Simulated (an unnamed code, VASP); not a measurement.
## Ge (amorphous Ge) in two plane-wave programs

One calculation is typed for both programs; each brings its own data sets. How far apart do they land? Of the first pair: The structure shown is the end of the unnamed-code relaxation below.

Method: plane waves, with VASP 6.6.1 beside it; PBE, in the unnamed code.

### Step 1. Starting point

The cell holds 65 atoms: 65 Ge. Its edges and angles: a = 11.645 Å, b = 12.214 Å, c = 10.798 Å, α = 89.4°, β = 91.5°, γ = 90.5°. As first built, before any earlier steps moved the atoms or strained the cell (in the runner's words): 65 atoms (65 Ge) placed at random at 5.01 g/cm^3, melted at 3500 K for 10 ps at fixed volume with the Tersoff potential (Tersoff, Phys. Rev. B 39, 5566 (1989)). Quenched from 3500 K to 700 K at 5 K/ps and fixed volume, held 5 ps, then minimised at fixed cell.

### Step 2. The unnamed code: relaxation, PBE

The unnamed code runs on its PAW soft_1 files.

This run makes the geometry at which the two programs are then compared.

input.yaml reads:

```yaml
crystal:
  lattice:
    - [11.64374, -0.05527, -0.14482]
    - [-0.05527, 12.21397, 0.05558]
    - [-0.14482, 0.05558, 10.79733]
  atoms:
    - { symbol: Ge, position: [0.4933, 0.88501, 0.48209] }
    - { symbol: Ge, position: [0.40211, 0.45308, 0.37793] }
    - { symbol: Ge, position: [0.63274, 0.20764, 0.4989] }
    - { symbol: Ge, position: [0.28762, 0.82474, 0.46594] }
    - { symbol: Ge, position: [0.49794, 0.92956, 0.17358] }
    - { symbol: Ge, position: [0.05258, 0.22538, 0.30269] }
    - { symbol: Ge, position: [0.01321, 0.08556, 0.93956] }
    - { symbol: Ge, position: [0.51825, 0.33244, 0.0542] }
    - { symbol: Ge, position: [0.37053, 0.11843, 0.8606] }
    - { symbol: Ge, position: [0.40746, 0.43724, 0.89174] }
    - { symbol: Ge, position: [0.85321, 0.97024, 0.41962] }
    - { symbol: Ge, position: [0.19533, 0.29168, 0.14902] }
    - { symbol: Ge, position: [0.81428, 0.76858, 0.41514] }
    - { symbol: Ge, position: [0.73627, 0.34185, 0.35517] }
    - { symbol: Ge, position: [0.7909, 0.07824, 0.63097] }
    - { symbol: Ge, position: [0.32279, 0.2934, 0.73184] }
    - { symbol: Ge, position: [0.52697, 0.85045, 0.70627] }
    - { symbol: Ge, position: [0.75465, 0.05782, 0.24311] }
    - { symbol: Ge, position: [0.38707, 0.13959, 0.34922] }
    - { symbol: Ge, position: [0.93928, 0.43888, 0.9715] }
    - { symbol: Ge, position: [0.21415, 0.13428, 0.01098] }
    - { symbol: Ge, position: [0.56997, 0.16389, 0.9363] }
    - { symbol: Ge, position: [0.57201, 0.55037, 0.82822] }
    - { symbol: Ge, position: [0.64666, 0.44843, 0.18778] }
    - { symbol: Ge, position: [0.39272, 0.30397, 0.22706] }
    - { symbol: Ge, position: [0.10078, 0.61616, 0.23585] }
    - { symbol: Ge, position: [0.12033, 0.47059, 0.08454] }
    - { symbol: Ge, position: [0.8514, 0.23259, 0.21487] }
    - { symbol: Ge, position: [0.88226, 0.46783, 0.4383] }
    - { symbol: Ge, position: [0.67326, 0.41581, 0.70767] }
    - { symbol: Ge, position: [0.72829, 0.23258, 0.80276] }
    - { symbol: Ge, position: [0.09566, 0.31904, 0.69709] }
    - { symbol: Ge, position: [0.60383, 0.71519, 0.44549] }
    - { symbol: Ge, position: [0.14544, 0.07417, 0.58654] }
    - { symbol: Ge, position: [0.04232, 0.79385, 0.75237] }
    - { symbol: Ge, position: [0.73433, 0.89209, 0.72389] }
    - { symbol: Ge, position: [0.21091, 0.52545, 0.413] }
    - { symbol: Ge, position: [0.52774, 0.58975, 0.28224] }
    - { symbol: Ge, position: [0.85938, 0.74439, 0.63818] }
    - { symbol: Ge, position: [0.56788, 0.04262, 0.36236] }
    - { symbol: Ge, position: [0.66174, 0.68548, 0.98359] }
    - { symbol: Ge, position: [0.77089, 0.86003, 0.94488] }
    - { symbol: Ge, position: [0.82875, 0.53998, 0.63811] }
    - { symbol: Ge, position: [0.99685, 0.48423, 0.76011] }
    - { symbol: Ge, position: [0.49769, 0.73378, 0.12067] }
    - { symbol: Ge, position: [0.25695, 0.56525, 0.94759] }
    - { symbol: Ge, position: [0.07506, 0.37039, 0.46649] }
    - { symbol: Ge, position: [0.99068, 0.13676, 0.71614] }
    - { symbol: Ge, position: [0.49758, 0.35564, 0.57485] }
    - { symbol: Ge, position: [0.13353, 0.78519, 0.11186] }
    - { symbol: Ge, position: [0.30852, 0.02347, 0.17966] }
    - { symbol: Ge, position: [0.20724, 0.89672, 0.66105] }
    - { symbol: Ge, position: [0.35965, 0.90957, 0.82691] }
    - { symbol: Ge, position: [0.89617, 0.61789, 0.28539] }
    - { symbol: Ge, position: [0.15129, 0.62137, 0.75874] }
    - { symbol: Ge, position: [0.87483, 0.24277, 0.98537] }
    - { symbol: Ge, position: [0.98665, 0.87514, 0.95648] }
    - { symbol: Ge, position: [0.50407, 0.6557, 0.64563] }
    - { symbol: Ge, position: [0.17542, 0.90328, 0.28697] }
    - { symbol: Ge, position: [0.3156, 0.75667, 0.99754] }
    - { symbol: Ge, position: [0.79758, 0.55488, 0.08983] }
    - { symbol: Ge, position: [0.65536, 0.0013, 0.05032] }
    - { symbol: Ge, position: [0.05151, 0.03418, 0.38622] }
    - { symbol: Ge, position: [0.26503, 0.23019, 0.503] }
    - { symbol: Ge, position: [0.29003, 0.64651, 0.57901] }
kpoints:
  mp_grid: { grid: [1, 1, 1] }
hamiltonian:
  xc: pbe
  pseudopotentials: { kind: paw, paw: { folder: soft_1 } }
scf:
  occupations: { method: fermi_dirac, width: 0.025 }
output:
  forces: true
  eigenvalues: true
  stress: true
relax:
  f_tol: 0.05
  max_steps: 70
```

Command:

```sh
dft run input.yaml --threads 4 --pin off --max-ram 8192MiB --backend cpu --events-out ev --progress --plain --runs-dir out
```

Numbers of over 12 decimals in the logs are rounded to 6 here.

Output:

```text
Warning: output.stress: scf.convergence.dr2_threshold = 1e-7 eV (the SCF's general default) is looser than the 6.5e-9 eV advised for a printed stress (1e-10 eV for each atom of the cell: 65). What an SCF threshold leaves in a stress goes as its square root, and in the free energy as the threshold itself, and one threshold admits the most on a small cell: [figures from the program's tests cut] Every solve of this run  [...]
Engine: dft, aarch64-unknown-linux-gnu
Pseudopotentials: kind: paw
Pseudopotential: Ge, paw, valence charge 14, recommended cutoff 420 eV (normal), soft_1/Ge.paw
Functional definition: PBE
  parameter kappa = 0.804
  parameter beta = 0.066725
  exchange = pbe_x(kappa = kappa, mu = beta*pi^2/3)
  correlation = pbe_c(beta = beta)
Crystal: 65 atoms, lattice volume = 1535.232 Å³
Basis set: ecut = 420 eV, 30009 PW (Γ), exchange–correlation on 160×180×150 points (8 copies of the dense FFT grid, shifted against one another)
Bands: 546, of which v1, the nominal top of the filled ones, is band 455 counted from 1 (454 counted from 0)
Symmetry: 1 space group operations
Space group: P1 (ITA 1), of the structure as read, at distance tolerance 1.2e-4 Å
k-points: 1
Non-local potential: Ge, projectors of the file, l = 0: 2, l = 1: 2, l = 2: 3, l = 3: 1
PAW form: soft (Blöchl's): semilocal exchange-correlation on the pseudo side does not see the compensation charge
PAW one-centre angular grid: Ge, 590 points (default); XC on 64 Gauss nodes
Initial density: superposition of atomic densities (chi_scale 0.1, normalization cell)
Initial wavefunctions: pseudopotential atomic-orbital guess
Functional: x = pbe(κ = 0.804, μ = 0.219515), c = pbe(β = 0.066725)
SCF iter   1: F=—  HF=-279164.017396 eV  |F-HF|=—  |Δ(HF+E_count)|=         —  Δρ=3.15e-2  dr2=1.58e1  ethr=3.10e-3  ⟨swp⟩=6.0  Hψ=1944  notcnv=0
preconditioner: auto → Resta (q_TF=auto, 2.501 Å⁻¹)  ε∞=2.7  [insulator: Δε(μ)=0.373 eV  Ē_g=22.045 eV  σ=0.025 eV  W_gap=1.00  n_scr=410 (ndim 8)  ℏωp=28.6 eV  f_vac=0.037  D(μ)=0.09/eV (n_scr^D=0)  ε∞_Penn≈2.7]
SCF iter   2: F=—  HF=-279162.577521 eV  |F-HF|=—  |Δ(HF+E_count)|=    1.44e0  Δρ=1.82e-2  dr2=4.93e0  ethr=1.74e-3  ⟨swp⟩=2.0  Hψ=637  notcnv=0  defer=81
SCF iter   3: F=—  HF=-279162.771753 eV  |F-HF|=—  |Δ(HF+E_count)|=   1.94e-1  Δρ=6.98e-3  dr2=5.86e0  ethr=5.42e-4  ⟨swp⟩=3.0  Hψ=589  notcnv=0  defer=81
SCF iter   4: F=—  HF=-279162.125421 eV  |F-HF|=—  |Δ(HF+E_count)|=   6.46e-1  Δρ=1.94e-3  dr2=4.69e-1  ethr=5.42e-4  ⟨swp⟩=2.0  Hψ=637  notcnv=0  defer=81
SCF iter   5: F=—  HF=-279162.096762 eV  |F-HF|=—  |Δ(HF+E_count)|=   2.87e-2  Δρ=1.03e-3  dr2=6.11e-2  ethr=5.16e-5  ⟨swp⟩=3.0  Hψ=551  notcnv=0  defer=81
SCF iter   6: F=—  HF=-279162.107890 eV  |F-HF|=—  |Δ(HF+E_count)|=   1.11e-2  Δρ=6.27e-4  dr2=2.47e-2  ethr=6.71e-6  ⟨swp⟩=2.0  Hψ=614  notcnv=0  defer=81
SCF iter   7: F=—  HF=-279162.113333 eV  |F-HF|=—  |Δ(HF+E_count)|=   5.44e-3  Δρ=2.99e-4  dr2=3.74e-3  ethr=2.71e-6  ⟨swp⟩=2.0  Hψ=543  notcnv=0  defer=81
SCF iter   8: F=—  HF=-279162.115984 eV  |F-HF|=—  |Δ(HF+E_count)|=   2.65e-3  Δρ=1.41e-4  dr2=2.16e-3  ethr=4.11e-7  ⟨swp⟩=2.0  Hψ=597  notcnv=0  defer=81
SCF iter   9: F=—  HF=-279162.116390 eV  |F-HF|=—  |Δ(HF+E_count)|=   4.06e-4  Δρ=6.10e-5  dr2=1.33e-4  ethr=2.37e-7  ⟨swp⟩=2.0  Hψ=545  notcnv=0  defer=81
SCF iter  10: F=—  HF=-279162.116538 eV  |F-HF|=—  |Δ(HF+E_count)|=   1.48e-4  Δρ=3.11e-5  dr2=2.52e-5  ethr=1.47e-8  ⟨swp⟩=2.0  Hψ=609  notcnv=0  defer=81
SCF iter  11: F=-279162.116600 eV  HF=-279162.116596 eV  |F-HF|=3.59e-6  |Δ(HF+E_count)|=   5.81e-5  Δρ=1.43e-5  dr2=1.04e-5  ethr=2.77e-9  ⟨swp⟩=10.0  Hψ=2456  notcnv=0
SCF 1 converged in 11 iterations: F = -279162.116600 eV  dr2 = 1.04e-5
  greatest PAW one-centre occupation: 0.998 electrons in one spin orbital (limit 2), on the Ge atom at site 63 (counted from 0), in its partial waves of l = 2
[...]
--- Relaxed structure (2 steps of the walk, 2 accepted, 0 SCFs on fresh bases) ---
  F+E_penalty+E_count = -279162.14205434 eV   max|allowed force component| = 3.434e-2 eV/Å
  atoms:
    - { symbol: Ge, position: [0.493889, 0.885031, 0.482543] }
    - { symbol: Ge, position: [0.402103, 0.452140, 0.378924] }
    - { symbol: Ge, position: [0.631964, 0.207610, 0.500702] }
    - { symbol: Ge, position: [0.287930, 0.823488, 0.465613] }
    - { symbol: Ge, position: [0.497940, 0.929356, 0.173309] }
    - { symbol: Ge, position: [0.052122, 0.225547, 0.302203] }
    - { symbol: Ge, position: [0.011834, 0.084998, 0.940174] }
    - { symbol: Ge, position: [0.519341, 0.331113, 0.053394] }
    - { symbol: Ge, position: [0.370112, 0.118426, 0.857989] }
    - { symbol: Ge, position: [0.407242, 0.436328, 0.891853] }
    - { symbol: Ge, position: [0.853046, 0.970768, 0.419706] }
    - { symbol: Ge, position: [0.195450, 0.291161, 0.148196] }
    - { symbol: Ge, position: [0.814915, 0.769453, 0.414107] }
    - { symbol: Ge, position: [0.734771, 0.342117, 0.356594] }
    - { symbol: Ge, position: [0.790902, 0.079269, 0.628904] }
    - { symbol: Ge, position: [0.322845, 0.293853, 0.730687] }
    - { symbol: Ge, position: [0.526996, 0.850824, 0.707742] }
    - { symbol: Ge, position: [0.755360, 0.057930, 0.242029] }
    - { symbol: Ge, position: [0.387286, 0.138127, 0.349354] }
    - { symbol: Ge, position: [0.938698, 0.439046, 0.971255] }
    - { symbol: Ge, position: [0.213595, 0.133561, 0.00921381] }
    - { symbol: Ge, position: [0.569968, 0.163128, 0.933954] }
    - { symbol: Ge, position: [0.572344, 0.549885, 0.829534] }
    - { symbol: Ge, position: [0.646887, 0.448364, 0.186863] }
[...]
- { symbol: Ge, position: [0.505099, 0.655000, 0.646283] }
    - { symbol: Ge, position: [0.174615, 0.902248, 0.287143] }
    - { symbol: Ge, position: [0.315718, 0.757040, 0.997524] }
    - { symbol: Ge, position: [0.798183, 0.555699, 0.088997] }
    - { symbol: Ge, position: [0.655595, 0.0015677, 0.048997] }
    - { symbol: Ge, position: [0.051308, 0.034216, 0.386211] }
    - { symbol: Ge, position: [0.265842, 0.230567, 0.502110] }
    - { symbol: Ge, position: [0.290771, 0.645276, 0.580162] }
```

The job ended after 75 s (4 threads of Arm Neoverse V1, shared host; peak memory 2.3 GiB).

### Step 3. VASP: single point, PBE, relaxed atoms in a fixed cell, pair 1

The same cell, functional, mesh and smearing now go to VASP, with its own data sets.

Lines of VASP's logs that name or quote its potential files are left out.

INCAR reads:

```
SYSTEM = Ge
PREC = Accurate
ENCUT = 500
EDIFF = 1E-06
NELM = 120
ISMEAR = -1
SIGMA = 0.025
LREAL = Auto
ALGO = Normal
GGA = PE
NBANDS = 528
LORBIT = 11
LWAVE = .FALSE.
LCHARG = .FALSE.
ISIF = 2
LASPH = .TRUE.
GGA_COMPAT = .FALSE.
EFERMI = MIDGAP
NCORE = 2
```

POSCAR reads:

```
Ge
1.0
   11.6437400000     -0.0552700000     -0.1448200000
   -0.0552700000     12.2139700000      0.0555800000
   -0.1448200000      0.0555800000     10.7973300000
Ge
65
Direct
    0.4938900000      0.8850300000      0.4825400000
    0.4021000000      0.4521400000      0.3789200000
    0.6319600000      0.2076100000      0.5007000000
    0.2879300000      0.8234900000      0.4656100000
    0.4979400000      0.9293600000      0.1733100000
    0.0521200000      0.2255500000      0.3022000000
    0.0118300000      0.0850000000      0.9401700000
    0.5193400000      0.3311100000      0.0533900000
    0.3701100000      0.1184300000      0.8579900000
    0.4072400000      0.4363300000      0.8918500000
    0.8530500000      0.9707700000      0.4197100000
    0.1954500000      0.2911600000      0.1482000000
    0.8149100000      0.7694500000      0.4141100000
    0.7347700000      0.3421200000      0.3565900000
    0.7909000000      0.0792700000      0.6289000000
    0.3228400000      0.2938500000      0.7306900000
    0.5270000000      0.8508200000      0.7077400000
    0.7553600000      0.0579300000      0.2420300000
    0.3872900000      0.1381300000      0.3493500000
    0.9387000000      0.4390500000      0.9712500000
    0.2136000000      0.1335600000      0.0092100000
    0.5699700000      0.1631300000      0.9339500000
    0.5723400000      0.5498800000      0.8295300000
    0.6468900000      0.4483600000      0.1868600000
    0.3934100000      0.3031700000      0.2269300000
    0.1016200000      0.6163400000      0.2369100000
    0.1201400000      0.4703800000      0.0850600000
    0.8506000000      0.2341600000      0.2144600000
    0.8814300000      0.4685900000      0.4383700000
    0.6736500000      0.4154400000      0.7080200000
    0.7288900000      0.2317000000      0.8006500000
    0.0953000000      0.3196500000      0.6985300000
    0.6052000000      0.7145200000      0.4457800000
    0.1462300000      0.0746100000      0.5867400000
    0.0422400000      0.7948000000      0.7530400000
    0.7345500000      0.8936800000      0.7235500000
    0.2104700000      0.5246100000      0.4142500000
    0.5274900000      0.5892200000      0.2828200000
    0.8596100000      0.7455500000      0.6378100000
    0.5693000000      0.0425800000      0.3629700000
    0.6618400000      0.6859400000      0.9830200000
    0.7716200000      0.8601400000      0.9449000000
    0.8273500000      0.5413700000      0.6381600000
    0.9959800000      0.4852700000      0.7601000000
    0.4976200000      0.7331500000      0.1210900000
    0.2574200000      0.5650600000      0.9484000000
    0.0735600000      0.3701100000      0.4674100000
    0.9901300000      0.1368200000      0.7160800000
    0.4972100000      0.3568400000      0.5762700000
    0.1330500000      0.7846800000      0.1115600000
    0.3075500000      0.0226500000      0.1786500000
    0.2079900000      0.8967300000      0.6613200000
    0.3596900000      0.9095800000      0.8287300000
    0.8964100000      0.6190300000      0.2849900000
    0.1514900000      0.6218800000      0.7592700000
    0.8737700000      0.2428000000      0.9847700000
    0.9870000000      0.8750200000      0.9581200000
    0.5051000000      0.6550000000      0.6462800000
    0.1746200000      0.9022500000      0.2871400000
    0.3157200000      0.7570400000      0.9975200000
    0.7981800000      0.5557000000      0.0890000000
    0.6555900000      0.0015700000      0.0490000000
    0.0513100000      0.0342200000      0.3862100000
    0.2658400000      0.2305700000      0.5021100000
    0.2907700000      0.6452800000      0.5801600000
```

KPOINTS reads:

```
Automatic mesh
0
Gamma
1 1 1
0 0 0
```

PAW data sets: Ge_d (PBE family, release 64).

Command:

```sh
mpirun -np 8 vasp_gam
```

Output:

```text
[banner, memory and clock lines left out]
running    8 mpi-ranks, on    1 nodes
[...]
LDA part: xc-table for (Slater+PW92), standard interpolation
 POSCAR, INCAR and KPOINTS ok, starting setup
[...]
entering main loop
       N       E                     dE             d eps       ncg     rms          rms(c)
DAV:   1     0.190074244222E+05    0.19007E+05   -0.36337E+05  1088   0.534E+03
DAV:   2     0.454416129130E+04   -0.14463E+05   -0.13917E+05  1056   0.123E+03
DAV:   3     0.681641667894E+03   -0.38625E+04   -0.37217E+04  1056   0.330E+02
DAV:   4    -0.188850126475E+03   -0.87049E+03   -0.80151E+03  1192   0.143E+02
[...]
DAV:  17    -0.281458323848E+03   -0.13563E-04   -0.12832E-04  1424   0.470E-02    0.371E-03
DAV:  18    -0.281458325639E+03   -0.17915E-05   -0.19329E-05   992   0.262E-02    0.198E-03
DAV:  19    -0.281458326156E+03   -0.51636E-06   -0.68609E-06  1040   0.148E-02
   1 F= -.28145833E+03 E0= -.28145711E+03  d E =-.243862E-02
```

From OUTCAR (step 3):

```text
  Total       14.5106738     15.5609871     13.1481866      0.2013195     -0.0304382     -0.2929182
  in kB       15.1434263     16.2395395     13.7215264      0.2100983     -0.0317655     -0.3056912
  external PRESSURE =      15.0348307 kB  Pullay stress =       0.0000000 kB

 POSITION                                       TOTAL-FORCE (eV/Angst)
 -----------------------------------------------------------------------------------
      5.63193     10.80925      5.18781        -0.011976     -0.006049     -0.012169
      4.60208      5.52126      4.05822         0.006249     -0.003498      0.000003
      7.27439      2.52864      5.32624         0.004732     -0.026361     -0.027544
      3.23964     10.06805      5.03142         0.012352     -0.006414     -0.016107
      5.72142     11.33329      1.85083        -0.008946     -0.004417      0.005214
      0.55064      2.76878      3.26794         0.004831     -0.020030     -0.003499
     -0.00311      1.08979     10.15434         0.012048     -0.002230      0.028530
      6.02103      4.01843      0.51966         0.014510     -0.008127     -0.014953
      4.17866      1.47373      9.21698         0.002848     -0.004062      0.011191
      4.58852      5.35638      9.59487        -0.018851      0.005927      0.016925
      9.81826     11.83314      4.46216         0.001883     -0.007265      0.013486
      2.23821      3.55365      1.58804         0.003975      0.016006     -0.003781
      9.38610      9.37602      4.39603        -0.000643     -0.005705     -0.015908
      8.48492      4.15785      3.76283        -0.007469     -0.003358      0.028526
[...]
-----------------------------------------------------------------------------------
    total drift:                               -0.006761      0.002012      0.001598

  FREE ENERGIE OF THE ION-ELECTRON SYSTEM (eV)
  ---------------------------------------------------
  free  energy   TOTEN  =      -281.4583261556 eV

  energy  without entropy=     -281.4558875399  energy(sigma->0) =     -281.45710685

[... 2 further parts left out ...]
```

The run ends at a pressure of 1.50 GPa, with forces up to 0.042 eV/Å.

### Step 4. Side by side

Known differences besides the potentials themselves: the cutoff is 420 eV in the unnamed code and 500 eV in VASP (PREC = Accurate, projectors in real space). Total energies have different zeros and are not compared.

The two programs side by side:

```
              quantity  unnamed  VASP  difference
        pressure (GPa)    1.63   1.50       +0.12
gap on the k mesh (eV)   0.282  0.281      +0.001
```

The largest component of a force difference here is 6 meV/Å. A gap on the mesh is an upper bound, since the band edges may lie between its points.

### Step 5. The unnamed code: relaxation, PBE

The two programs are compared at the cell with which this relaxation starts, whose forces are those of its first step. The cell compared in this pair holds 1487.75 Å³, against 1535.23 Å³ for the pair before.

The structure compared here is the start of the unnamed-code relaxation; VASP solves that cell, so the two are compared at the walk's first step.

input.yaml, as its differences from that of step 2:

```diff
@@ -2,5 +2,5 @@
   lattice:
-    - [11.64374, -0.05527, -0.14482]
-    - [-0.05527, 12.21397, 0.05558]
-    - [-0.14482, 0.05558, 10.79733]
+    - [11.52244, -0.05469, -0.14331]
+    - [-0.05469, 12.08673, 0.055]
+    - [-0.14331, 0.055, 10.68485]
   atoms:
```

Command:

```sh
dft run input.yaml --threads 4 --pin off --max-ram 8192MiB --backend cpu --events-out ev --progress --plain --runs-dir out
```

Output:

```text
[...]
Crystal: 65 atoms, lattice volume = 1487.750 Å³
Basis set: ecut = 420 eV, 29051 PW (Γ), exchange–correlation on 160×162×144 points (8 copies of the dense FFT grid, shifted against one another)
Bands: 546, of which v1, the nominal top of the filled ones, is band 455 counted from 1 (454 counted from 0)
Symmetry: 1 space group operations
[...]
k-points: 1
[...]
- { symbol: Ge, position: [0.629918, 0.207226, 0.503038] }
    - { symbol: Ge, position: [0.288695, 0.821238, 0.462834] }
    - { symbol: Ge, position: [0.496999, 0.929548, 0.173734] }
    - { symbol: Ge, position: [0.052045, 0.225632, 0.301563] }
    - { symbol: Ge, position: [0.0098357, 0.083829, 0.942773] }
    - { symbol: Ge, position: [0.521891, 0.328702, 0.052055] }
[...]
- { symbol: Ge, position: [0.655149, 0.00111918, 0.047083] }
    - { symbol: Ge, position: [0.051110, 0.034612, 0.386522] }
    - { symbol: Ge, position: [0.265739, 0.232395, 0.500521] }
    - { symbol: Ge, position: [0.292350, 0.644551, 0.582225] }
```

Wall time 1.7 min (4 threads of Arm Neoverse V1, shared host); peak memory 2.2 GiB.

(Part 1 of 3 ends here.)

[Lines on the potential files, build, host, timing and source positions are cut from VASP's logs without a mark.]

[Logs are printed without paths, hosts, clocks, repeated set-up lines and the standing remarks that a program may print on its own settings, such as how far it seeks lower states.]

[Hosts, paths, dates, database ids (printed as entryN), source tags and the programs' standing remarks are cut or masked in the printed files.]

[VASP runs that did not converge can be left out without a line of their own.]
